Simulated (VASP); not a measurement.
# LuTl3 in VASP: a series of runs, part 2 of 3

VASP 6.6.1. Earlier steps stand in the parts before.

**3. Electric field gradients, PBEsol (equal xy, yz and zx shear strains of -1 %)**

Input file INCAR:

```
  PREC = Accurate
  ENCUT = 520
  EDIFF = 1E-8
  ISMEAR = -1
  SIGMA = 0.08
  LREAL = F
  LASPH = T
  NELM = 60
  ALGO = Normal
  ISIF = 2
  LWAVE = F
  LCHARG = F
  GGA = PS
  LEFG = T
  NBANDS = 40
```

Input file KPOINTS:

```
regular mesh
0
Gamma
  7 7 7
```

Input file POSCAR:

```
LuTl3
1.0
    4.6530000000     -0.0232650000     -0.0232650000
   -0.0232650000      4.6530000000     -0.0232650000
   -0.0232650000     -0.0232650000      4.6530000000
Lu Tl
1 3
Direct
    0.0000000000      0.0000000000      0.0000000000
    0.0000000000      0.5000000000      0.5000000000
    0.5000000000      0.0000000000      0.5000000000
    0.5000000000      0.5000000000      0.0000000000
```

Potentials or basis: VASP PAW PBE potentials, release 64 (Lu, Tl_d).

Started as:

```sh
$ cat potpaw_PBE.64/Lu/POTCAR potpaw_PBE.64/Tl_d/POTCAR > POTCAR
$ mpirun -np 1 vasp_std > vasp.out
```

OUTCAR:

```text
PREC = Accurate
   ENCUT = 520
   EDIFF = 1E-8
   ISMEAR = -1
   LREAL = F
   LASPH = T
   NELM = 60
   ISIF = 2
   GGA = PS

 ion  position               nearest neighbor table
   1  0.000  0.000  0.000-   2 3.27   3 3.27   2 3.27   3 3.27   4 3.27   4 3.27   4 3.31   2 3.31
                             3 3.31   4 3.31   3 3.31   2 3.31
   2  0.000  0.500  0.500-   1 3.27   4 3.27   1 3.27   4 3.27   3 3.27   3 3.27   3 3.31   1 3.31
                             3 3.31   4 3.31   4 3.31   1 3.31
   3  0.500  0.000  0.500-   1 3.27   4 3.27   4 3.27   1 3.27   2 3.27   2 3.27   4 3.31   1 3.31
                             1 3.31   2 3.31   4 3.31   2 3.31
   4  0.500  0.500  0.000-   2 3.27   3 3.27   3 3.27   2 3.27   1 3.27   1 3.27   3 3.31   2 3.31
                             1 3.31   2 3.31   3 3.31   1 3.31

  LATTYP: Found a trigonal (rhomboedric) cell.
 ALAT       =     4.6531163235
 COS(alpha) =    -0.0099745013

  Lattice vectors:

[... 1242 lines left out ...]
 -----------------------------------------------------------------------------------
      0.00000      0.00000      0.00000        -0.000000      0.000000      0.000000
     -0.02327      2.31487      2.31487        -0.000000     -0.000000      0.000000
      2.31487     -0.02327      2.31487         0.000000      0.000000      0.000000
      2.31487      2.31487     -0.02327         0.000000     -0.000000      0.000000
 -----------------------------------------------------------------------------------
    total drift:                                0.000000      0.000000      0.000000

  FREE ENERGIE OF THE ION-ELECTRON SYSTEM (eV)
  ---------------------------------------------------
  free  energy   TOTEN  =       -13.6393879490 eV

  energy  without entropy=      -13.5994922610  energy(sigma->0) =      -13.61944011

 Electric field gradients (V/A^2)
---------------------------------------------------------------------
 ion       V_xx      V_yy      V_zz      V_xy      V_xz      V_yz
---------------------------------------------------------------------
   1      -0.000    -0.000     0.000    -7.105    -7.105    -7.105
   2     254.921  -127.460  -127.460    -0.697    -0.697   -12.818
   3    -127.460   254.921  -127.460    -0.697   -12.818    -0.697
   4    -127.460  -127.460   254.921   -12.818    -0.697    -0.697
---------------------------------------------------------------------

 Electric field gradients after diagonalization (V/A^2)
 (convention: |V_zz| > |V_xx| > |V_yy|)
----------------------------------------------------------------------
 ion       V_xx      V_yy      V_zz     asymmetry (V_yy - V_xx)/ V_zz
----------------------------------------------------------------------
   1       7.105     7.105   -14.211       0.000
   2    -140.281  -114.642   254.923       0.101
   3    -140.281  -114.642   254.923       0.101
   4    -140.281  -114.642   254.923       0.101
----------------------------------------------------------------------

           NMR quadrupolar parameters

 Cq : quadrupolar parameter    Cq=e*Q*V_zz/h
 eta: asymmetry parameters     (V_yy - V_xx)/ V_zz
 Q  : nuclear electric quadrupole moment in mb (millibarn)
----------------------------------------------------------------------
 ion       Cq(MHz)       eta       Q (mb)
----------------------------------------------------------------------
   1      -0.034       0.000       1.000
   2       0.616       0.101       1.000
   3       0.616       0.101       1.000
   4       0.616       0.101       1.000
----------------------------------------------------------------------
```

OSZICAR:

```text
N       E                     dE             d eps       ncg     rms          rms(c)
DAV:   1     0.448051957255E+03    0.44805E+03   -0.29795E+04  5088   0.443E+03
DAV:   2     0.223027463610E+02   -0.42575E+03   -0.40550E+03  4184   0.653E+02
DAV:   3    -0.121184990485E+02   -0.34421E+02   -0.33522E+02  3976   0.116E+02
DAV:   4    -0.139617748105E+02   -0.18433E+01   -0.18215E+01  4960   0.236E+01
DAV:   5    -0.140197018895E+02   -0.57927E-01   -0.57890E-01  4632   0.373E+00    0.769E+00
DAV:   6    -0.137149921269E+02    0.30471E+00   -0.63362E-01  4784   0.851E+00    0.476E+00
DAV:   7    -0.136439912394E+02    0.71001E-01   -0.25704E-01  4848   0.371E+00    0.159E+00
DAV:   8    -0.136392718828E+02    0.47194E-02   -0.27225E-02  5048   0.143E+00    0.194E-01
DAV:   9    -0.136393455168E+02   -0.73634E-04   -0.11114E-03  4632   0.223E-01    0.119E-01
DAV:  10    -0.136393914884E+02   -0.45972E-04   -0.15830E-04  5088   0.109E-01    0.166E-02
DAV:  11    -0.136393870093E+02    0.44791E-05   -0.27305E-05  4888   0.630E-02    0.104E-02
DAV:  12    -0.136393880480E+02   -0.10387E-05   -0.33639E-06  5096   0.187E-02    0.181E-03
DAV:  13    -0.136393880252E+02    0.22785E-07   -0.32350E-07  5536   0.560E-03    0.886E-04
DAV:  14    -0.136393879931E+02    0.32092E-07   -0.88964E-08  4400   0.270E-03    0.391E-04
DAV:  15    -0.136393879507E+02    0.42466E-07   -0.54837E-09  2224   0.812E-04    0.108E-04
DAV:  16    -0.136393879490E+02    0.16262E-08   -0.18937E-09  1992   0.516E-04
   1 F= -.13639388E+02 E0= -.13619440E+02  d E =-.398957E-01
```

stdout:

```text
POSCAR found type information on POSCAR LuTl
 POSCAR found :  2 types and       4 ions
 scaLAPACK will be used
 -----------------------------------------------------------------------------
|                                                                             |
|                                                                             |
|     You enforced a specific xc type in the INCAR file but a different       |
|     I HOPE YOU KNOW WHAT YOU ARE DOING!                                     |
|                                                                             |
 -----------------------------------------------------------------------------

 LDA part: xc-table for (Slater+PW92), standard interpolation
 POSCAR, INCAR and KPOINTS ok, starting setup
 FFT: planning ... GRIDC
 FFT: planning ... GRID_SOFT
 FFT: planning ... GRID
 WAVECAR not read
 entering main loop
ion   1

ion   2
     0.0000685    -0.0131626    -0.0851440    -0.6196596    -0.0131626     1.0732819
     0.0000943    -0.0131626    -0.0851440    -0.6196596    -0.0131626     1.0732819
     0.0001298    -0.0131626    -0.0851440    -0.6196596    -0.0131626     1.0732819
     0.0001788    -0.0131626    -0.0851440    -0.6196595    -0.0131626     1.0732818
[... 12 lines left out ...]
     0.0000685     0.6527783     0.6527783   100.9514245    11.7417816   174.8529963
     0.0000943     0.6516820     0.6516820   100.8568656    11.7303100   174.6892155
     0.0001298     0.6499966     0.6499966   100.7131520    11.7128647   174.4402963
     0.0001788     0.6474176     0.6474176   100.4956803    11.6864501   174.0636243

ion   4
```

Wall time 4.6 min (1 thread of Intel Xeon 8259CL, shared host); peak memory 0.31 GiB.

Results:

| Item | Value |
| --- | --- |
| Free energy | -13.6394 eV |
| Pressure | -0.3 GPa |
| Band gap on the k mesh | zero (bands 32 and 33 overlap by 2.54 eV) |
| Largest electric field gradient by atom | Lu -14.2; Tl +254.9 V/Å² |

Electric field gradients, principal values (V/Å²):
```csv
atom,least,middle,greatest (by size)
1 Lu,7.105,7.105,-14.211
2 Tl,-114.642,-140.281,254.923
3 Tl,-114.642,-140.281,254.923
4 Tl,-114.642,-140.281,254.923
```

Caveat: the cell differs from its parent crystal (equal xy, yz and zx shear strains of -1 %); without QUAD_EFG the Cq values of the log hold for a quadrupole moment of 1 mb, not for the nuclei; the PAW data sets were made with another functional, which shifts forces and pressure a little; spin-orbit coupling is left out, which moves the levels of the heavy elements.

**4. Electric field gradients, PBEsol (equal xy, yz and zx shear strains of +1 %)**

Input file INCAR:

```
SYSTEM = LuTl3
PREC = Accurate
ENCUT = 520
EDIFF = 1E-8
ISMEAR = -1
SIGMA = 0.08
LREAL = .FALSE.
LASPH = .TRUE.
NELM = 60
ALGO = Normal
ISIF = 2
LWAVE = .FALSE.
LCHARG = .FALSE.
GGA = PS
LEFG = .TRUE.
NBANDS = 40
```

Input file KPOINTS:

```
regular mesh
0
G
  7 7 7
  0 0 0
```

Input file POSCAR:

```
LuTl3
1.0
    4.6530000000      0.0232650000      0.0232650000
    0.0232650000      4.6530000000      0.0232650000
    0.0232650000      0.0232650000      4.6530000000
Lu Tl
1 3
Direct
    0.0000000000      0.0000000000      0.0000000000
    0.0000000000      0.5000000000      0.5000000000
    0.5000000000      0.0000000000      0.5000000000
    0.5000000000      0.5000000000      0.0000000000
```

Potentials or basis: VASP PAW PBE potentials, release 64 (Lu, Tl_d).

Started as:

```sh
$ cat potpaw_PBE.64/Lu/POTCAR potpaw_PBE.64/Tl_d/POTCAR > POTCAR
$ mpirun -np 1 vasp_std > vasp.out
```

OUTCAR:

```text
SYSTEM = LuTl3
   PREC = Accurate
   ENCUT = 520
   EDIFF = 1E-8
   ISMEAR = -1
   LREAL = .FALSE.
   LASPH = .TRUE.
   NELM = 60
   ISIF = 2
   GGA = PS

 ion  position               nearest neighbor table
   1  0.000  0.000  0.000-   2 3.27   3 3.27   2 3.27   4 3.27   3 3.27   4 3.27   2 3.31   2 3.31
                             3 3.31   4 3.31   3 3.31   4 3.31
   2  0.000  0.500  0.500-   1 3.27   4 3.27   1 3.27   3 3.27   3 3.27   4 3.27   1 3.31   1 3.31
                             3 3.31   4 3.31   4 3.31   3 3.31
   3  0.500  0.000  0.500-   1 3.27   4 3.27   2 3.27   4 3.27   1 3.27   2 3.27   1 3.31   4 3.31
                             2 3.31   4 3.31   1 3.31   2 3.31
   4  0.500  0.500  0.000-   2 3.27   3 3.27   1 3.27   3 3.27   1 3.27   2 3.27   1 3.31   3 3.31
                             2 3.31   3 3.31   2 3.31   1 3.31

  LATTYP: Found a trigonal (rhomboedric) cell.
 ALAT       =     4.6531163235
 COS(alpha) =     0.0100244988

  Lattice vectors:

 A1 = (   4.6530000000,   0.0232650000,   0.0232650000)
 A2 = (   0.0232650000,   4.6530000000,   0.0232650000)
 A3 = (   0.0232650000,   0.0232650000,   4.6530000000)

Analysis of symmetry for initial positions (statically):
=====================================================================
 Subroutine PRICEL returns:
 Original cell was already a primitive cell.

 Routine SETGRP: Setting up the symmetry group for a
 trigonal (rhombohedral) supercell.

 Subroutine GETGRP returns: Found 12 space group operations
 (whereof 12 operations were pure point group operations)
 out of a pool of 12 trial point group operations.

[... 1205 lines left out ...]

------------------------ aborting loop because EDIFF is reached ----------------------------------------

  FORCE on cell =-STRESS in cart. coord.  units (eV):
  Direction    XX          YY          ZZ          XY          YZ          ZX
  --------------------------------------------------------------------------------------
  -------------------------------------------------------------------------------------
  Total       -0.1930598     -0.1930598     -0.1930598     -0.1257817     -0.1257817     -0.1257817
  in kB       -3.0706891     -3.0706891     -3.0706891     -2.0006051     -2.0006051     -2.0006051
  external PRESSURE =      -3.0706891 kB  Pullay stress =       0.0000000 kB

 VOLUME and BASIS-vectors are now :
 -----------------------------------------------------------------------------
  energy-cutoff  :      520.00
  volume of cell :      100.73
      direct lattice vectors                 reciprocal lattice vectors
     4.653000000  0.023265000  0.023265000     0.214925801 -0.001069283 -0.001069283
     0.023265000  4.653000000  0.023265000    -0.001069283  0.214925801 -0.001069283
     0.023265000  0.023265000  4.653000000    -0.001069283 -0.001069283  0.214925801

 POSITION                                       TOTAL-FORCE (eV/Angst)
 -----------------------------------------------------------------------------------
      0.00000      0.00000      0.00000        -0.000000      0.000000     -0.000000
      0.02327      2.33813      2.33813        -0.000000     -0.000000      0.000000
      2.33813      0.02327      2.33813         0.000000      0.000000      0.000000
      2.33813      2.33813      0.02327        -0.000000     -0.000000     -0.000000
 -----------------------------------------------------------------------------------
    total drift:                                0.000000      0.000000      0.000000

  FREE ENERGIE OF THE ION-ELECTRON SYSTEM (eV)
  ---------------------------------------------------
  free  energy   TOTEN  =       -13.6394153792 eV

  energy  without entropy=      -13.5995581003  energy(sigma->0) =      -13.61948674

 Electric field gradients (V/A^2)
---------------------------------------------------------------------
 ion       V_xx      V_yy      V_zz      V_xy      V_xz      V_yz
---------------------------------------------------------------------
   1      -0.000    -0.000    -0.000     7.256     7.256     7.256
   2     254.795  -127.397  -127.397     0.729     0.729    13.266
   3    -127.397   254.795  -127.397     0.729    13.266     0.729
   4    -127.397  -127.397   254.795    13.266     0.729     0.729
---------------------------------------------------------------------

 Electric field gradients after diagonalization (V/A^2)
 (convention: |V_zz| > |V_xx| > |V_yy|)
----------------------------------------------------------------------
 ion       V_xx      V_yy      V_zz     asymmetry (V_yy - V_xx)/ V_zz
----------------------------------------------------------------------
   1      -7.256    -7.256    14.513       0.000
   2    -140.663  -114.135   254.798       0.104
   3    -140.663  -114.135   254.798       0.104
   4    -140.663  -114.135   254.798       0.104
----------------------------------------------------------------------

           NMR quadrupolar parameters

 Cq : quadrupolar parameter    Cq=e*Q*V_zz/h
 eta: asymmetry parameters     (V_yy - V_xx)/ V_zz
 Q  : nuclear electric quadrupole moment in mb (millibarn)
----------------------------------------------------------------------
 ion       Cq(MHz)       eta       Q (mb)
----------------------------------------------------------------------
   1       0.035       0.000       1.000
   2       0.616       0.104       1.000
   3       0.616       0.104       1.000
   4       0.616       0.104       1.000
----------------------------------------------------------------------
```

OSZICAR:

```text
N       E                     dE             d eps       ncg     rms          rms(c)
DAV:   1     0.439549676284E+03    0.43955E+03   -0.29754E+04  5160   0.443E+03
DAV:   2     0.210876506833E+02   -0.41846E+03   -0.40082E+03  4232   0.650E+02
DAV:   3    -0.121861943621E+02   -0.33274E+02   -0.32408E+02  3912   0.114E+02
DAV:   4    -0.139548130913E+02   -0.17686E+01   -0.17522E+01  4912   0.233E+01
DAV:   5    -0.140189970517E+02   -0.64184E-01   -0.64142E-01  4560   0.396E+00    0.771E+00
DAV:   6    -0.137148244592E+02    0.30417E+00   -0.64564E-01  4896   0.852E+00    0.475E+00
DAV:   7    -0.136440401898E+02    0.70784E-01   -0.25302E-01  4816   0.367E+00    0.160E+00
DAV:   8    -0.136392982012E+02    0.47420E-02   -0.26774E-02  5128   0.140E+00    0.201E-01
DAV:   9    -0.136393717503E+02   -0.73549E-04   -0.10455E-03  4584   0.206E-01    0.119E-01
DAV:  10    -0.136394188366E+02   -0.47086E-04   -0.16133E-04  5000   0.103E-01    0.157E-02
DAV:  11    -0.136394144515E+02    0.43851E-05   -0.28489E-05  4920   0.642E-02    0.995E-03
DAV:  12    -0.136394154951E+02   -0.10436E-05   -0.32469E-06  5128   0.183E-02    0.197E-03
DAV:  13    -0.136394154549E+02    0.40136E-07   -0.30534E-07  5472   0.528E-03    0.864E-04
DAV:  14    -0.136394154228E+02    0.32151E-07   -0.80750E-08  4312   0.273E-03    0.388E-04
DAV:  15    -0.136394153794E+02    0.43328E-07   -0.56821E-09  2152   0.855E-04    0.126E-04
DAV:  16    -0.136394153792E+02    0.27467E-09   -0.19812E-09  2008   0.558E-04
   1 F= -.13639415E+02 E0= -.13619487E+02  d E =-.398573E-01
```

It took 4.2 min on 1 thread of Intel Xeon 8259CL, shared host; peak memory 0.32 GiB.

Results:

```
Free energy                             : -13.6394 eV
Pressure                                : -0.3 GPa
Band gap on the k mesh                  : zero (bands 32 and 33 overlap by 2.53 eV)
Largest electric field gradient by atom : Lu +14.5; Tl +254.8 V/Å²
```

Electric field gradients, principal values (V/Å²):
| atom | least | middle | greatest (by size) |
| --- | --- | --- | --- |
| 1 Lu | -7.256 | -7.256 | 14.513 |
| 2 Tl | -114.135 | -140.663 | 254.798 |
| 3 Tl | -114.135 | -140.663 | 254.798 |
| 4 Tl | -114.135 | -140.663 | 254.798 |

Caveat: the cell differs from its parent crystal (equal xy, yz and zx shear strains of +1 %); without QUAD_EFG the Cq values of the log hold for a quadrupole moment of 1 mb, not for the nuclei; the PAW data sets were made with another functional, which shifts forces and pressure a little; spin-orbit coupling is left out, which moves the levels of the heavy elements.

(Continued in part 3 of 3.)
